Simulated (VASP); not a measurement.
# KPdO3 (Pm-3m) in VASP: notebook

The runs below take KPdO3 through single point, with BLYP, PBEsol, LDA.

All numbers are computed with VASP 6.6.1; they aren't measurements. Logs are shortened: lines on timing, memory, paths and dates and some standing lists are left out, and cuts for length are marked.

### 1 The cell of the first run

It takes space group Pm-3m (No. 221, cubic). The conventional cell has a = 4.070 Å, b = 4.070 Å, c = 4.070 Å, α = 90.00°, β = 90.00°, γ = 90.00°. Within 3.8 Å of K (site symmetry m-3m) lie 12 O at 2.88 Å and 8 Pd at 3.52 Å. Within 2.7 Å of Pd (site symmetry m-3m) lie 6 O at 2.04 Å. O (site symmetry 4/mmm) has 2 Pd at 2.04 Å within 2.7 Å.

### 2 Single point, BLYP

INCAR reads:

```
PREC     = Accurate       # precision mode
ENCUT    = 600            # plane-wave cutoff, eV
EDIFF    = 1E-6           # SCF threshold, eV
ISMEAR   = 0              # smearing method
SIGMA    = 0.05           # smearing width, eV
LREAL    = F              # projectors in reciprocal space
LASPH    = T              # aspherical terms in the spheres
NELM     = 120            # most SCF steps
ALGO     = Normal         # electronic algorithm
ISIF     = 2              # what is computed and relaxed
LWAVE    = F              # write WAVECAR
LCHARG   = T              # write CHGCAR
GGA      = B5             # functional
ALDAX    = 1.0          
AGGAX    = 1.0          
AGGAC    = 1.0          
ALDAC    = 0.0          
LELF     = T              # ELF
LVHAR    = T            
NBANDS   = 26             # bands
GGA_COMPAT= F
```

KPOINTS reads:

```
Automatic mesh
0
Gamma
  6 6 6
```

POSCAR reads:

```
KPdO3
1.0
    4.0700760000      0.0000000000      0.0000000000
    0.0000000000      4.0700760000      0.0000000000
    0.0000000000      0.0000000000      4.0700760000
K Pd O
1 1 3
Direct
    0.0000000000      0.0000000000      0.0000000000
    0.5000000000      0.5000000000      0.5000000000
    0.5000000000      0.5000000000      0.0000000000
    0.5000000000      0.0000000000      0.5000000000
    0.0000000000      0.5000000000      0.5000000000
```

Potentials or basis: VASP PAW PBE potentials, release 64 (K_sv, Pd, O).

Command:

```
$ cat potpaw_PBE.64/K_sv/POTCAR potpaw_PBE.64/Pd/POTCAR potpaw_PBE.64/O/POTCAR > POTCAR
$ mpirun -np 1 vasp_std > vasp.out
```

OUTCAR:

```text
PREC = Accurate
   ENCUT = 600
   EDIFF = 1E-6
   ISMEAR = 0
   LREAL = F
   LASPH = T
   NELM = 120
   ISIF = 2
   GGA = B5

 ion  position               nearest neighbor table
   1  0.000  0.000  0.000-   3 2.88   4 2.88   5 2.88   4 2.88   5 2.88   3 2.88   5 2.88   5 2.88
                             3 2.88   4 2.88   4 2.88   3 2.88   2 3.52   2 3.52   2 3.52   2 3.52
   2  0.500  0.500  0.500-   3 2.04   4 2.04   5 2.04   3 2.04   4 2.04   5 2.04   1 3.52   1 3.52
                             1 3.52   1 3.52   1 3.52   1 3.52   1 3.52   1 3.52
   3  0.500  0.500  0.000-   2 2.04   2 2.04   1 2.88   1 2.88   1 2.88   1 2.88
   4  0.500  0.000  0.500-   2 2.04   2 2.04   1 2.88   1 2.88   1 2.88   1 2.88
   5  0.000  0.500  0.500-   2 2.04   2 2.04   1 2.88   1 2.88   1 2.88   1 2.88

  LATTYP: Found a simple cubic cell.
 ALAT       =     4.0700760000

  Lattice vectors:

 A1 = (   4.0700760000,   0.0000000000,   0.0000000000)
 A2 = (   0.0000000000,   4.0700760000,   0.0000000000)
 A3 = (   0.0000000000,   0.0000000000,   4.0700760000)

Analysis of symmetry for initial positions (statically):
=====================================================================
 Subroutine PRICEL returns:
 Original cell was already a primitive cell.

 Routine SETGRP: Setting up the symmetry group for a
 simple cubic supercell.

 Subroutine GETGRP returns: Found 48 space group operations
 (whereof 48 operations were pure point group operations)
 out of a pool of 48 trial point group operations.

The static configuration has the point symmetry O_h .

Analysis of symmetry for dynamics (positions and initial velocities):
=====================================================================
 Subroutine PRICEL returns:
 Original cell was already a primitive cell.

 Routine SETGRP: Setting up the symmetry group for a
 simple cubic supercell.

 Subroutine GETGRP returns: Found 48 space group operations
 (whereof 48 operations were pure point group operations)
 out of a pool of 48 trial point group operations.

The dynamic configuration has the point symmetry O_h .

 Subroutine INISYM returns: Found 48 space group operations
 (whereof 48 operations are pure point group operations),
 and found     1 'primitive' translations

----------------------------------------------------------------------------------------

                                     Primitive cell

  volume of cell :      67.4229

  direct lattice vectors                    reciprocal lattice vectors
     4.070076000  0.000000000  0.000000000     0.245695658  0.000000000  0.000000000
     0.000000000  4.070076000  0.000000000     0.000000000  0.245695658  0.000000000
     0.000000000  0.000000000  4.070076000     0.000000000  0.000000000  0.245695658

  length of vectors
     4.070076000  4.070076000  4.070076000     0.245695658  0.245695658  0.245695658

  position of ions in fractional coordinates (direct lattice)
     0.000000000  0.000000000  0.000000000
     0.500000000  0.500000000  0.500000000
     0.500000000  0.500000000  0.000000000
     0.500000000  0.000000000  0.500000000
     0.000000000  0.500000000  0.500000000

  ion indices of the primitive-cell ions
   primitive index   ion index
                 1           1
                 2           2
                 3           3
                 4           4
                 5           5

----------------------------------------------------------------------------------------

 KPOINTS: Automatic mesh

Automatic generation of k-mesh.
 Grid dimensions read from file:
 generate k-points for:    6    6    6

 Generating k-lattice:

  Cartesian coordinates                     Fractional coordinates (reciprocal lattice)
     0.040949276  0.000000000  0.000000000     0.166666667  0.000000000  0.000000000
     0.000000000  0.040949276  0.000000000     0.000000000  0.166666667  0.000000000
     0.000000000  0.000000000  0.040949276     0.000000000  0.000000000  0.166666667

  Length of vectors
     0.040949276  0.040949276  0.040949276

  Shift w.r.t. Gamma in fractional coordinates (k-lattice)
     0.000000000  0.000000000  0.000000000

 Subroutine IBZKPT returns following result:
 ===========================================

 Found     20 irreducible k-points:

 Following reciprocal coordinates:
            Coordinates               Weight
  0.000000  0.000000  0.000000      1.000000
  0.166667  0.000000  0.000000      6.000000
  0.333333  0.000000  0.000000      6.000000
  0.500000  0.000000  0.000000      3.000000
  0.166667  0.166667  0.000000     12.000000
  0.333333  0.166667  0.000000     24.000000
[... 12 lines left out ...]
  0.500000  0.500000  0.333333      6.000000
  0.500000  0.500000  0.500000      1.000000
   k-points           NKPTS =     20   k-points in BZ     NKDIM =     20   number of bands    NBANDS=     26
   number of dos      NEDOS =    301   number of ions     NIONS =      5
   total plane-waves  NPLWV =  46656
   dimension x,y,z NGX =    36 NGY =   36 NGZ =   36
   dimension x,y,z NGXF=    72 NGYF=   72 NGZF=   72
   ions per type =               1   1   3
   NGX,Y,Z   is equivalent  to a cutoff of  14.70, 14.70, 14.70 a.u.
   NGXF,Y,Z  is equivalent  to a cutoff of  29.41, 29.41, 29.41 a.u.
 SYSTEM =  unknown system
   PREC   = accura    normal or accurate (medium, high low for compatibility)
   ISTART =      0    job   : 0-new  1-cont  2-samecut
   ICHARG =      2    charge: 1-file 2-atom 10-const
   ISPIN  =      1    spin polarized calculation?
   LNONCOLLINEAR =      F non collinear calculations
   LSORBIT =      F    spin-orbit coupling
   LASPH  =      T    aspherical Exc in radial PAW
   ENCUT  =  600.0 eV  44.10 Ry    6.64 a.u.   8.13  8.13  8.13*2*pi/ulx,y,z
   NELM   =    120;   NELMIN=  2; NELMDL= -5     # of ELM steps
   EDIFF  = 0.1E-05   stopping-criterion for ELM
   LREAL  =      F    real-space projection
   EDIFFG = 0.1E-04   stopping-criterion for IOM
   NSW    =      0    number of steps for IOM
   IBRION =     -1    ionic relax: 0-MD 1-quasi-New 2-CG
   NFREE  =      0    steps in history (QN), initial steepest desc. (CG)
   ISIF   =      2    stress and relaxation
   ISYM   =      2    0-nonsym 1-usesym 2-fastsym
   POTIM  = 0.5000    time-step for ionic-motion
   TEBEG  =    0.0;   TEEND  =   0.0 temperature during run
   PSTRESS=    0.0 pullay stress
   NELECT =      37.0000    total number of electrons
   NUPDOWN=      -1.0000    fix difference up-down
   EMIN   =  10.00;   EMAX   =-10.00  energy-range for DOS
   EFERMI =   0.00;   METHOD = LEGACY
   ISMEAR =     0;   SIGMA  =   0.05  broadening in eV -4-tet -1-fermi 0-gaus
   EFERMI_NEDOS =   21; number of points for ismear=-14 and -15
   IALGO  =     38    algorithm
   IMIX   =      4    mixing-type and parameters
     AMIX     =   0.40;   BMIX     =  1.00
     AMIX_MAG =   1.60;   BMIX_MAG =  1.00
  volume/ion in A,a.u.               =      13.48        91.00
  Fermi-wavevector in a.u.,A,eV,Ry     =   1.340313  2.532824 24.442035  1.796439
  Thomas-Fermi vector in A             =   2.468636
   LORBIT       =      0    0 simple, 1 ext, 2 COOP (PROOUT), +10 PAW based schemes
   GGA     = B5    functional components
   LHFCALC =     F    Hartree Fock is set to
   AEXX    =    0.0000 exact exchange contribution
   IVDW    =     0    specifies the selected vdW correction
   LEPSILON=     F    determine dielectric tensor
   LRPA    =     F    only Hartree local field effects (RPA)
 non-spin polarized calculation
 Gauss-broadening in eV      SIGMA  =   0.05
  energy-cutoff  :      600.00
  volume of cell :       67.42
 maximum number of plane-waves:      2301
 NGX is ok and might be reduce to    36
   NGX = 17   NGY = 17   NGZ = 17

 number of electron      36.9999988 magnetization

 Free energy of the ion-electron system (eV)
  ---------------------------------------------------
  ext. energy  EPLUGINS =         0.00000000
  ---------------------------------------------------
  free energy    TOTEN  =       -21.78046044 eV

  energy without entropy =      -21.77007032  energy(sigma->0) =      -21.77526538

 E-fermi :   2.0547     XC(G=0): -10.0575

 val. band max:        2.0473928105   @ k =   0.5000   0.5000   0.0000
 cond. band min:       2.0822025289   @ k =   0.5000   0.3333   0.0000
 fundamental gap:      0.0348097184
 Fermi energy:         2.0546630741

 k-point     1 :       0.0000    0.0000    0.0000
  band No.  band energies     occupation
      1     -24.9864      2.00000
      2     -15.1488      2.00000
      3     -14.3660      2.00000
      4     -14.3660      2.00000
      5      -8.5761      2.00000
      6      -8.5761      2.00000
[... 18 lines left out ...]
     25      12.9897      0.00000
     26      12.9897      0.00000

 k-point     2 :       0.1667    0.0000    0.0000
  band No.  band energies     occupation
      1     -24.9822      2.00000
      2     -15.0957      2.00000
      3     -14.3618      2.00000
      4     -14.3422      2.00000
      5      -8.5668      2.00000
      6      -8.5668      2.00000
[... 18 lines left out ...]
     25      12.9923      0.00000
     26      13.1071      0.00000

 k-point     3 :       0.3333    0.0000    0.0000
  band No.  band energies     occupation
      1     -24.9739      2.00000
      2     -15.0132      2.00000
      3     -14.3534      2.00000
      4     -14.2579      2.00000
      5      -8.5482      2.00000
      6      -8.5482      2.00000
[... 18 lines left out ...]
     25      12.9925      0.00000
     26      13.3296      0.00000

 k-point     4 :       0.5000    0.0000    0.0000
  band No.  band energies     occupation
      1     -24.9697      2.00000
      2     -14.9853      2.00000
      3     -14.3492      2.00000
      4     -14.1948      2.00000
      5      -8.5388      2.00000
      6      -8.5388      2.00000
[... 18 lines left out ...]
     25      12.9934      0.00000
     26      13.4320      0.00000

 k-point     5 :       0.1667    0.1667    0.0000
  band No.  band energies     occupation
      1     -24.9783      2.00000
      2     -15.0338      2.00000
      3     -14.3443      2.00000
      4     -14.3353      2.00000
      5      -8.5782      2.00000
      6      -8.5570      2.00000
[... 18 lines left out ...]
     25      13.0667      0.00000
     26      13.1734      0.00000

 k-point     6 :       0.3333    0.1667    0.0000
  band No.  band energies     occupation
      1     -24.9704      2.00000
      2     -14.9321      2.00000
      3     -14.3324      2.00000
      4     -14.2632      2.00000
      5      -8.5659      2.00000
      6      -8.5371      2.00000
[... 311 lines left out ...]
 k-point    17 :       0.3333    0.3333    0.3333
  band No.  band energies     occupation
      1     -24.9543      2.00000
      2     -14.4839      2.00000
      3     -14.2314      2.00000
      4     -14.2314      2.00000
      5      -8.6711      2.00000
      6      -8.6711      2.00000
[... 18 lines left out ...]
     25      13.4712      0.00000
     26      13.4751      0.00000

 k-point    18 :       0.5000    0.3333    0.3333
  band No.  band energies     occupation
      1     -24.9512      2.00000
      2     -14.3968      2.00000
      3     -14.2186      2.00000
      4     -14.1958      2.00000
      5      -8.7018      2.00000
      6      -8.6729      2.00000
[... 18 lines left out ...]
     25      13.4584      0.00000
     26      13.6819      0.00000

 k-point    19 :       0.5000    0.5000    0.3333
  band No.  band energies     occupation
      1     -24.9483      2.00000
      2     -14.2938      2.00000
      3     -14.1865      2.00000
      4     -14.1865      2.00000
      5      -8.7120      2.00000
      6      -8.7120      2.00000
[... 18 lines left out ...]
     25      13.4579      0.00000
     26      13.9153      0.00000

 k-point    20 :       0.5000    0.5000    0.5000
  band No.  band energies     occupation
      1     -24.9455      2.00000
      2     -14.1706      2.00000
      3     -14.1706      2.00000
      4     -14.1706      2.00000
      5      -8.7565      2.00000
      6      -8.7565      2.00000
[... 18 lines left out ...]
     25      13.4162      0.00000
     26      14.3372      0.00000

------------------------ aborting loop because EDIFF is reached ----------------------------------------

  FORCE on cell =-STRESS in cart. coord.  units (eV):
  Direction    XX          YY          ZZ          XY          YZ          ZX
  --------------------------------------------------------------------------------------
  -------------------------------------------------------------------------------------
  Total        0.7010572      0.7010572      0.7010572     -0.0000000     -0.0000000      0.0000000
  in kB       16.6592899     16.6592899     16.6592899     -0.0000000     -0.0000000      0.0000000
  external PRESSURE =      16.6592899 kB  Pullay stress =       0.0000000 kB

 VOLUME and BASIS-vectors are now :
 -----------------------------------------------------------------------------
  energy-cutoff  :      600.00
  volume of cell :       67.42
      direct lattice vectors                 reciprocal lattice vectors
     4.070076000  0.000000000  0.000000000     0.245695658  0.000000000  0.000000000
     0.000000000  4.070076000  0.000000000     0.000000000  0.245695658  0.000000000
     0.000000000  0.000000000  4.070076000     0.000000000  0.000000000  0.245695658

 POSITION                                       TOTAL-FORCE (eV/Angst)
 -----------------------------------------------------------------------------------
      0.00000      0.00000      0.00000         0.000000      0.000000      0.000000
      2.03504      2.03504      2.03504         0.000000      0.000000      0.000000
      2.03504      2.03504      0.00000         0.000000      0.000000      0.000000
      2.03504      0.00000      2.03504         0.000000      0.000000      0.000000
      0.00000      2.03504      2.03504         0.000000      0.000000      0.000000
 -----------------------------------------------------------------------------------
    total drift:                                0.000000      0.000000      0.000000

  FREE ENERGIE OF THE ION-ELECTRON SYSTEM (eV)
  ---------------------------------------------------
  free  energy   TOTEN  =       -21.7804604448 eV

  energy  without entropy=      -21.7700703185  energy(sigma->0) =      -21.77526538
```

Wall time 79 s (1 thread of AMD EPYC 7R43 (Zen 3), shared host); peak memory 0.19 GiB.

What came out:

```yaml
Free_energy: -21.7805 eV
Pressure: 1.7 GPa
Band_gap_on_the_k_mesh: zero (an odd number of electrons rules out a gap without spin polarisation)
```

Levels at points of the mesh, in eV from the Fermi level:
```
           k point  band 14  band 15  band 16  band 17  band 18  band 19  band 20  band 21  band 22  band 23
(0.00, 0.00, 0.00)    -1.61    -1.61    -0.88    -0.88    -0.88    -0.66    -0.66    -0.66     6.54     8.57
(0.50, 0.00, 0.00)    -1.88    -1.61    -1.23    -0.86    -0.86     0.20     0.20     1.64     9.21     9.77
(0.50, 0.50, 0.00)    -1.27    -1.27    -0.06    -0.03    -0.01     0.10     0.10     3.98     9.97    10.54
(0.50, 0.50, 0.50)    -0.03    -0.03    -0.03     0.22     0.22     0.22     3.98     3.98     9.13     9.13
```

Caveat: the PAW data sets were made with another functional, which shifts forces and pressure a little; an odd number of electrons without spin polarisation forces a metal; a magnetic or distorted state may lie lower.

(Continued in part 2 of 2.)

The gap in the log of VASP goes by the Fermi energy; the results here count the filled bands.